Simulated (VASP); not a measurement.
# CoH (Fm-3m) in VASP: further runs, part 5 of 9

VASP 6.6.1.

## 60. Equation of state, LDA, collinear spin, ferromagnetic start, 6.07 Å³/atom

Contents of INCAR:

```
SYSTEM = CoH
  PREC = Accurate
  ENCUT = 460
  EDIFF = 1E-5
  ISMEAR = 0
  SIGMA = 0.05
  LREAL = .False.
  LASPH = .True.
  NELM = 100
  ALGO = Normal
  ISIF = 2
  LWAVE = .False.
  LCHARG = .False.
  ISPIN = 2
  MAGMOM = 2 0
  LORBIT = 11
  LMAXMIX = 4
  GGA = CA
  ADDGRID = .False.
```

Contents of KPOINTS:

```
regular mesh
0
Gamma
  5 5 5
  0 0 0
```

Contents of POSCAR:

```
CoH
1.0
    0.0000000000      1.8243446623      1.8243446623
    1.8243446623      0.0000000000      1.8243446623
    1.8243446623      1.8243446623      0.0000000000
Co H
1 1
Direct
    0.0000000000      0.0000000000      0.0000000000
    0.5000000000      0.5000000000      0.5000000000
```

Potentials or basis: VASP PAW LDA potentials, release 64 (Co, H_s).

Launch:

```bash
> cat potpaw_LDA.64/Co/POTCAR potpaw_LDA.64/H_s/POTCAR > POTCAR
> mpirun -np 1 vasp_std > vasp.out
```

Run time: 3 s. Hardware: 1 thread of Intel Xeon 6975P-C (Granite Rapids), shared host; peak memory 0.11 GiB.

The run converged, but some of its settings lie outside the range that counts as converged, so its numbers aren't taken as properties of the crystal.

What came out:

| Item | Value |
| --- | --- |
| Free energy | -11.8150 eV |
| Pressure | -7.3 GPa |
| Band gap on the k mesh | none (metal or under the smearing width) |
| Net moment | 1.04 μB per cell |
| Site moments | Co +1.06; H -0.02 μB |
| Valence electrons inside the program's atomic spheres | Co 8.46; H 0.79 |

Caveat: the k mesh is coarse (spacing up to 0.60 Å⁻¹), so the values aren't converged.

## 61. Equation of state, LDA, collinear spin, ferromagnetic start, 6.45 Å³/atom

INCAR is that of step 60.

KPOINTS is that of step 60.

Contents of POSCAR:

```
CoH
1.0
    0.0000000000      1.8612100424      1.8612100424
    1.8612100424      0.0000000000      1.8612100424
    1.8612100424      1.8612100424      0.0000000000
Co H
1 1
Direct
    0.0000000000      0.0000000000      0.0000000000
    0.5000000000      0.5000000000      0.5000000000
```

Launch:

```bash
> cat potpaw_LDA.64/Co/POTCAR potpaw_LDA.64/H_s/POTCAR > POTCAR
> mpirun -np 1 vasp_std > vasp.out
```

It took 2.1 s on 1 thread of Intel Xeon 6975P-C (Granite Rapids), shared host; peak memory 0.12 GiB.

These settings aren't checked as converged: the numbers below hold their error.

Results:

- Free energy: -11.7506 eV
- Pressure: -19.9 GPa
- Band gap on the k mesh: none (metal or under the smearing width)
- Net moment: 1.04 μB per cell
- Site moments: Co +1.06; H -0.02 μB
- Valence electrons inside the program's atomic spheres: Co 8.34; H 0.75

Caveat: the k mesh is coarse (spacing up to 0.58 Å⁻¹), so the values aren't converged.

## 62. Equation of state, LDA, collinear spin, ferromagnetic start, 6.07 Å³/atom

INCAR, as its differences from that of step 61:

```diff
@@ -3,3 +3,3 @@
   ENCUT = 460
-  EDIFF = 1E-5
+  EDIFF = 1E-6
   ISMEAR = 0
@@ -18,2 +18,2 @@
   GGA = CA
-  ADDGRID = .False.
+  ADDGRID = .True.
```

KPOINTS is that of step 61.

Contents of POSCAR:

```
CoH
1.0
    0.0000000000      1.8243446623      1.8243446623
    1.8243446623      0.0000000000      1.8243446623
    1.8243446623      1.8243446623      0.0000000000
Co H
1 1
Direct
    0.0000000000      0.0000000000      0.0000000000
    0.5000000000      0.5000000000      0.5000000000
```

Launch:

```bash
> cat potpaw_LDA.64/Co/POTCAR potpaw_LDA.64/H_s/POTCAR > POTCAR
> mpirun -np 1 vasp_std > vasp.out
```

It took 4.6 s on 1 thread of Intel Xeon 6975P-C (Granite Rapids), shared host; peak memory 0.16 GiB.

These settings aren't checked as converged: the numbers below hold their error.

What came out:

| Quantity | Value |
| --- | --- |
| Free energy | -11.8150 eV |
| Pressure | -7.3 GPa |
| Band gap on the k mesh | none (metal or under the smearing width) |
| Net moment | 1.04 μB per cell |
| Site moments | Co +1.06; H -0.02 μB |
| Valence electrons inside the program's atomic spheres | Co 8.46; H 0.79 |

Caveat: the k mesh is coarse (spacing up to 0.60 Å⁻¹), so the values aren't converged.

## 63. Equation of state, LDA, collinear spin, ferromagnetic start, 6.45 Å³/atom

INCAR is that of step 62.

KPOINTS is that of step 62.

Contents of POSCAR:

```
CoH
1.0
    0.0000000000      1.8612100424      1.8612100424
    1.8612100424      0.0000000000      1.8612100424
    1.8612100424      1.8612100424      0.0000000000
Co H
1 1
Direct
    0.0000000000      0.0000000000      0.0000000000
    0.5000000000      0.5000000000      0.5000000000
```

Potentials or basis: VASP PAW LDA potentials, release 64 (Co, H_s).

Launch:

```bash
> cat potpaw_LDA.64/Co/POTCAR potpaw_LDA.64/H_s/POTCAR > POTCAR
> mpirun -np 1 vasp_std > vasp.out
```

Wall time 7.6 s (1 thread of Intel Xeon 6975P-C (Granite Rapids), shared host); peak memory 0.15 GiB.

These settings aren't checked as converged: the numbers below hold their error.

What came out:

```yaml
Free_energy: -11.7506 eV
Pressure: -19.7 GPa
Band_gap_on_the_k_mesh: none (metal or under the smearing width)
Net_moment: 1.04 μB per cell
Site_moments: Co +1.06; H -0.02 μB
Valence_electrons_inside_the_program's_atomic_spheres: Co 8.34; H 0.75
```

Caveat: the k mesh is coarse (spacing up to 0.58 Å⁻¹), so the values aren't converged.

## 64. Equation of state, LDA, collinear spin, ferromagnetic start, 6.07 Å³/atom

INCAR, as its differences from that of step 63:

```diff
@@ -7,3 +7,3 @@
   LREAL = .False.
-  LASPH = .True.
+  LASPH = .False.
   NELM = 100
@@ -18,2 +18,2 @@
   GGA = CA
-  ADDGRID = .True.
+  ADDGRID = .False.
```

KPOINTS is that of step 63.

Contents of POSCAR:

```
CoH
1.0
    0.0000000000      1.8243446623      1.8243446623
    1.8243446623      0.0000000000      1.8243446623
    1.8243446623      1.8243446623      0.0000000000
Co H
1 1
Direct
    0.0000000000      0.0000000000      0.0000000000
    0.5000000000      0.5000000000      0.5000000000
```

Launch:

```bash
> cat potpaw_LDA.64/Co/POTCAR potpaw_LDA.64/H_s/POTCAR > POTCAR
> mpirun -np 1 vasp_std > vasp.out
```

Run time: 2.6 s. Hardware: 1 thread of Intel Xeon 6975P-C (Granite Rapids), shared host; peak memory 0.11 GiB.

The run converged, but some of its settings lie outside the range that counts as converged, so its numbers aren't taken as properties of the crystal.

What came out:

```
Free energy                                           : -11.8150 eV
Pressure                                              : -7.3 GPa
Band gap on the k mesh                                : none (metal or under the smearing width)
Net moment                                            : 1.04 μB per cell
Site moments                                          : Co +1.06; H -0.02 μB
Valence electrons inside the program's atomic spheres : Co 8.46; H 0.79
```

Caveat: the k mesh is coarse (spacing up to 0.60 Å⁻¹), so the values aren't converged.

## 65. Equation of state, LDA, collinear spin, ferromagnetic start, 6.45 Å³/atom

INCAR is that of step 64.

KPOINTS is that of step 64.

Contents of POSCAR:

```
CoH
1.0
    0.0000000000      1.8612100424      1.8612100424
    1.8612100424      0.0000000000      1.8612100424
    1.8612100424      1.8612100424      0.0000000000
Co H
1 1
Direct
    0.0000000000      0.0000000000      0.0000000000
    0.5000000000      0.5000000000      0.5000000000
```

Launch:

```bash
> cat potpaw_LDA.64/Co/POTCAR potpaw_LDA.64/H_s/POTCAR > POTCAR
> mpirun -np 1 vasp_std > vasp.out
```

It took 2.6 s on 1 thread of Intel Xeon 6975P-C (Granite Rapids), shared host; peak memory 0.11 GiB.

The run converged, but some of its settings lie outside the range that counts as converged, so its numbers aren't taken as properties of the crystal.

Results:

```yaml
Free_energy: -11.7506 eV
Pressure: -19.7 GPa
Band_gap_on_the_k_mesh: none (metal or under the smearing width)
Net_moment: 1.04 μB per cell
Site_moments: Co +1.06; H -0.02 μB
Valence_electrons_inside_the_program's_atomic_spheres: Co 8.34; H 0.75
```

Caveat: the k mesh is coarse (spacing up to 0.58 Å⁻¹), so the values aren't converged.

## 66. Equation of state, LDA, collinear spin, ferromagnetic start, 6.07 Å³/atom

Contents of INCAR:

```
SYSTEM = CoH
  PREC = Normal
  ENCUT = 460
  EDIFF = 1E-4
  ISMEAR = 0
  SIGMA = 0.05
  LREAL = Auto
  LASPH = .True.
  NELM = 100
  ALGO = Normal
  ISIF = 2
  LWAVE = .False.
  LCHARG = .False.
  ISPIN = 2
  MAGMOM = 2 0
  LORBIT = 11
  LMAXMIX = 4
  GGA = CA
  ADDGRID = .False.
```

KPOINTS is that of step 65.

Contents of POSCAR:

```
CoH
1.0
    0.0000000000      1.8243446623      1.8243446623
    1.8243446623      0.0000000000      1.8243446623
    1.8243446623      1.8243446623      0.0000000000
Co H
1 1
Direct
    0.0000000000      0.0000000000      0.0000000000
    0.5000000000      0.5000000000      0.5000000000
```

Potentials or basis: VASP PAW LDA potentials, release 64 (Co, H_s).

Launch:

```bash
> cat potpaw_LDA.64/Co/POTCAR potpaw_LDA.64/H_s/POTCAR > POTCAR
> mpirun -np 1 vasp_std > vasp.out
```

It took 1.9 s on 1 thread of Intel Xeon 6975P-C (Granite Rapids), shared host; peak memory 0.11 GiB.

These settings aren't checked as converged: the numbers below hold their error.

Results:

- Free energy: -11.8156 eV
- Pressure: -7.5 GPa
- Band gap on the k mesh: none (metal or under the smearing width)
- Net moment: 1.04 μB per cell
- Site moments: Co +1.06; H -0.02 μB
- Valence electrons inside the program's atomic spheres: Co 8.46; H 0.79

Caveat: the k mesh is coarse (spacing up to 0.60 Å⁻¹), so the values aren't converged.

## 67. Equation of state, LDA, collinear spin, ferromagnetic start, 6.45 Å³/atom

INCAR is that of step 66.

KPOINTS is that of step 66.

Contents of POSCAR:

```
CoH
1.0
    0.0000000000      1.8612100424      1.8612100424
    1.8612100424      0.0000000000      1.8612100424
    1.8612100424      1.8612100424      0.0000000000
Co H
1 1
Direct
    0.0000000000      0.0000000000      0.0000000000
    0.5000000000      0.5000000000      0.5000000000
```

Launch:

```bash
> cat potpaw_LDA.64/Co/POTCAR potpaw_LDA.64/H_s/POTCAR > POTCAR
> mpirun -np 1 vasp_std > vasp.out
```

Run time: 1.7 s. Hardware: 1 thread of Intel Xeon 6975P-C (Granite Rapids), shared host; peak memory 0.11 GiB.

These settings aren't checked as converged: the numbers below hold their error.

What came out:

```yaml
Free_energy: -11.7510 eV
Pressure: -20.1 GPa
Band_gap_on_the_k_mesh: none (metal or under the smearing width)
Net_moment: 1.04 μB per cell
Site_moments: Co +1.06; H -0.02 μB
Valence_electrons_inside_the_program's_atomic_spheres: Co 8.34; H 0.75
```

Caveat: the k mesh is coarse (spacing up to 0.58 Å⁻¹), so the values aren't converged.

## 68. Equation of state, LDA, collinear spin, ferromagnetic start, 6.07 Å³/atom

INCAR, as its differences from that of step 67:

```diff
@@ -1,8 +1,8 @@
 SYSTEM = CoH
-  PREC = Normal
-  ENCUT = 460
-  EDIFF = 1E-4
+  PREC = Accurate
+  ENCUT = 340
+  EDIFF = 1E-6
   ISMEAR = 0
   SIGMA = 0.05
-  LREAL = Auto
+  LREAL = .False.
   LASPH = .True.
```

Contents of KPOINTS:

```
regular mesh
0
Gamma
  6 6 6
  0 0 0
```

Contents of POSCAR:

```
CoH
1.0
    0.0000000000      1.8243446623      1.8243446623
    1.8243446623      0.0000000000      1.8243446623
    1.8243446623      1.8243446623      0.0000000000
Co H
1 1
Direct
    0.0000000000      0.0000000000      0.0000000000
    0.5000000000      0.5000000000      0.5000000000
```

Launch:

```bash
> cat potpaw_LDA.64/Co/POTCAR potpaw_LDA.64/H_s/POTCAR > POTCAR
> mpirun -np 1 vasp_std > vasp.out
```

It took 2.4 s on 1 thread of Intel Xeon 6975P-C (Granite Rapids), shared host; peak memory 0.11 GiB.

The run converged, but some of its settings lie outside the range that counts as converged, so its numbers aren't taken as properties of the crystal.

What came out:

```
Free energy                                           : -11.7989 eV
Pressure                                              : -7.0 GPa
Band gap on the k mesh                                : none (metal or under the smearing width)
Net moment                                            : 1.08 μB per cell
Site moments                                          : Co +1.10; H -0.01 μB
Valence electrons inside the program's atomic spheres : Co 8.45; H 0.79
```

Caveat: the k mesh is coarse (spacing up to 0.50 Å⁻¹), so the values aren't converged.

## 69. Equation of state, LDA, collinear spin, ferromagnetic start, 6.45 Å³/atom

INCAR is that of step 68.

KPOINTS is that of step 68.

Contents of POSCAR:

```
CoH
1.0
    0.0000000000      1.8612100424      1.8612100424
    1.8612100424      0.0000000000      1.8612100424
    1.8612100424      1.8612100424      0.0000000000
Co H
1 1
Direct
    0.0000000000      0.0000000000      0.0000000000
    0.5000000000      0.5000000000      0.5000000000
```

Potentials or basis: VASP PAW LDA potentials, release 64 (Co, H_s).

Launch:

```bash
> cat potpaw_LDA.64/Co/POTCAR potpaw_LDA.64/H_s/POTCAR > POTCAR
> mpirun -np 1 vasp_std > vasp.out
```

It took 1.8 s on 1 thread of Intel Xeon 6975P-C (Granite Rapids), shared host; peak memory 0.11 GiB.

These settings aren't checked as converged: the numbers below hold their error.

What came out:

```
Free energy                                           : -11.7396 eV
Pressure                                              : -17.1 GPa
Band gap on the k mesh                                : none (metal or under the smearing width)
Net moment                                            : 1.30 μB per cell
Site moments                                          : Co +1.32; H -0.01 μB
Valence electrons inside the program's atomic spheres : Co 8.33; H 0.76
```

Caveat: the k mesh is coarse (spacing up to 0.49 Å⁻¹), so the values aren't converged.

## 70. Equation of state, LDA, collinear spin, ferromagnetic start, 6.07 Å³/atom

INCAR, as its differences from that of step 69:

```diff
@@ -2,3 +2,3 @@
   PREC = Accurate
-  ENCUT = 340
+  ENCUT = 520
   EDIFF = 1E-6
```

Contents of KPOINTS:

```
regular mesh
0
Gamma
  5 5 5
  0 0 0
```

Contents of POSCAR:

```
CoH
1.0
    0.0000000000      1.8243446623      1.8243446623
    1.8243446623      0.0000000000      1.8243446623
    1.8243446623      1.8243446623      0.0000000000
Co H
1 1
Direct
    0.0000000000      0.0000000000      0.0000000000
    0.5000000000      0.5000000000      0.5000000000
```

Launch:

```bash
> cat potpaw_LDA.64/Co/POTCAR potpaw_LDA.64/H_s/POTCAR > POTCAR
> mpirun -np 1 vasp_std > vasp.out
```

It took 3.8 s on 1 thread of Intel Xeon 6975P-C (Granite Rapids), shared host; peak memory 0.12 GiB.

These settings aren't checked as converged: the numbers below hold their error.

What came out:

* Free energy: -11.8152 eV
* Pressure: -7.2 GPa
* Band gap on the k mesh: none (metal or under the smearing width)
* Net moment: 1.04 μB per cell
* Site moments: Co +1.06; H -0.02 μB
* Valence electrons inside the program's atomic spheres: Co 8.46; H 0.79

Caveat: the k mesh is coarse (spacing up to 0.60 Å⁻¹), so the values aren't converged.

## 71. Equation of state, LDA, collinear spin, ferromagnetic start, 6.45 Å³/atom

INCAR is that of step 70.

KPOINTS is that of step 70.

Contents of POSCAR:

```
CoH
1.0
    0.0000000000      1.8612100424      1.8612100424
    1.8612100424      0.0000000000      1.8612100424
    1.8612100424      1.8612100424      0.0000000000
Co H
1 1
Direct
    0.0000000000      0.0000000000      0.0000000000
    0.5000000000      0.5000000000      0.5000000000
```

Launch:

```bash
> cat potpaw_LDA.64/Co/POTCAR potpaw_LDA.64/H_s/POTCAR > POTCAR
> mpirun -np 1 vasp_std > vasp.out
```

Wall time 2.4 s (1 thread of Intel Xeon 6975P-C (Granite Rapids), shared host); peak memory 0.12 GiB.

These settings aren't checked as converged: the numbers below hold their error.

Results:

```
Free energy                                           : -11.7508 eV
Pressure                                              : -19.6 GPa
Band gap on the k mesh                                : none (metal or under the smearing width)
Net moment                                            : 1.04 μB per cell
Site moments                                          : Co +1.06; H -0.02 μB
Valence electrons inside the program's atomic spheres : Co 8.34; H 0.75
```

Caveat: the k mesh is coarse (spacing up to 0.58 Å⁻¹), so the values aren't converged.

## 72. Equation of state, LDA, collinear spin, ferromagnetic start, 6.07 Å³/atom

INCAR, as its differences from that of step 71:

```diff
@@ -2,3 +2,3 @@
   PREC = Accurate
-  ENCUT = 520
+  ENCUT = 280
   EDIFF = 1E-6
```

Contents of KPOINTS:

```
regular mesh
0
Gamma
  7 7 7
  0 0 0
```

Contents of POSCAR:

```
CoH
1.0
    0.0000000000      1.8243446623      1.8243446623
    1.8243446623      0.0000000000      1.8243446623
    1.8243446623      1.8243446623      0.0000000000
Co H
1 1
Direct
    0.0000000000      0.0000000000      0.0000000000
    0.5000000000      0.5000000000      0.5000000000
```

Potentials or basis: VASP PAW LDA potentials, release 64 (Co, H_s).

Launch:

```bash
> cat potpaw_LDA.64/Co/POTCAR potpaw_LDA.64/H_s/POTCAR > POTCAR
> mpirun -np 1 vasp_std > vasp.out
```

It took 2.4 s on 1 thread of Intel Xeon 6975P-C (Granite Rapids), shared host; peak memory 0.1 GiB.

The run converged, but some of its settings lie outside the range that counts as converged, so its numbers aren't taken as properties of the crystal.

Results:

```yaml
Free_energy: -11.8427 eV
Band_gap_on_the_k_mesh: none (metal or under the smearing width)
Net_moment: 1.16 μB per cell
Site_moments: Co +1.18; H -0.01 μB
Valence_electrons_inside_the_program's_atomic_spheres: Co 8.45; H 0.79
```

Caveat: the k mesh is coarse (spacing up to 0.43 Å⁻¹), so the values aren't converged; the cutoff is under 1.25 times the usual one of these potentials, so pressure, stress and relaxed cells hold a basis-set (Pulay) error.

## 73. Equation of state, LDA, collinear spin, ferromagnetic start, 6.45 Å³/atom

INCAR is that of step 72.

KPOINTS is that of step 72.

Contents of POSCAR:

```
CoH
1.0
    0.0000000000      1.8612100424      1.8612100424
    1.8612100424      0.0000000000      1.8612100424
    1.8612100424      1.8612100424      0.0000000000
Co H
1 1
Direct
    0.0000000000      0.0000000000      0.0000000000
    0.5000000000      0.5000000000      0.5000000000
```

Launch:

```bash
> cat potpaw_LDA.64/Co/POTCAR potpaw_LDA.64/H_s/POTCAR > POTCAR
> mpirun -np 1 vasp_std > vasp.out
```

Wall time 2.6 s (1 thread of Intel Xeon 6975P-C (Granite Rapids), shared host); peak memory 0.11 GiB.

The run converged, but some of its settings lie outside the range that counts as converged, so its numbers aren't taken as properties of the crystal.

Results:

| Item | Value |
| --- | --- |
| Free energy | -11.7806 eV |
| Band gap on the k mesh | none (metal or under the smearing width) |
| Net moment | 1.16 μB per cell |
| Site moments | Co +1.18; H -0.01 μB |
| Valence electrons inside the program's atomic spheres | Co 8.33; H 0.75 |

Caveat: the k mesh is coarse (spacing up to 0.42 Å⁻¹), so the values aren't converged; the cutoff is under 1.25 times the usual one of these potentials, so pressure, stress and relaxed cells hold a basis-set (Pulay) error.

## 74. Equation of state, LDA, collinear spin, ferromagnetic start, 6.07 Å³/atom

INCAR, as its differences from that of step 73:

```diff
@@ -2,3 +2,3 @@
   PREC = Accurate
-  ENCUT = 280
+  ENCUT = 650
   EDIFF = 1E-6
```

Contents of KPOINTS:

```
regular mesh
0
Gamma
  5 5 5
  0 0 0
```

Contents of POSCAR:

```
CoH
1.0
    0.0000000000      1.8243446623      1.8243446623
    1.8243446623      0.0000000000      1.8243446623
    1.8243446623      1.8243446623      0.0000000000
Co H
1 1
Direct
    0.0000000000      0.0000000000      0.0000000000
    0.5000000000      0.5000000000      0.5000000000
```

Launch:

```bash
> cat potpaw_LDA.64/Co/POTCAR potpaw_LDA.64/H_s/POTCAR > POTCAR
> mpirun -np 1 vasp_std > vasp.out
```

Run time: 4.9 s. Hardware: 1 thread of Intel Xeon 6975P-C (Granite Rapids), shared host; peak memory 0.13 GiB.

The run converged, but some of its settings lie outside the range that counts as converged, so its numbers aren't taken as properties of the crystal.

Results:

| Quantity | Value |
| --- | --- |
| Free energy | -11.8151 eV |
| Pressure | -7.3 GPa |
| Band gap on the k mesh | none (metal or under the smearing width) |
| Net moment | 1.04 μB per cell |
| Site moments | Co +1.06; H -0.02 μB |
| Valence electrons inside the program's atomic spheres | Co 8.46; H 0.79 |

Caveat: the k mesh is coarse (spacing up to 0.60 Å⁻¹), so the values aren't converged.

## 75. Equation of state, LDA, collinear spin, ferromagnetic start, 6.45 Å³/atom

INCAR is that of step 74.

KPOINTS is that of step 74.

Contents of POSCAR:

```
CoH
1.0
    0.0000000000      1.8612100424      1.8612100424
    1.8612100424      0.0000000000      1.8612100424
    1.8612100424      1.8612100424      0.0000000000
Co H
1 1
Direct
    0.0000000000      0.0000000000      0.0000000000
    0.5000000000      0.5000000000      0.5000000000
```

Potentials or basis: VASP PAW LDA potentials, release 64 (Co, H_s).

Launch:

```bash
> cat potpaw_LDA.64/Co/POTCAR potpaw_LDA.64/H_s/POTCAR > POTCAR
> mpirun -np 1 vasp_std > vasp.out
```

Run time: 5 s. Hardware: 1 thread of Intel Xeon 6975P-C (Granite Rapids), shared host; peak memory 0.13 GiB.

These settings aren't checked as converged: the numbers below hold their error.

What came out:

```yaml
Free_energy: -11.7506 eV
Pressure: -19.7 GPa
Band_gap_on_the_k_mesh: none (metal or under the smearing width)
Net_moment: 1.04 μB per cell
Site_moments: Co +1.06; H -0.02 μB
Valence_electrons_inside_the_program's_atomic_spheres: Co 8.34; H 0.76
```

Caveat: the k mesh is coarse (spacing up to 0.58 Å⁻¹), so the values aren't converged.

(Part 5 of 9 ends here.)
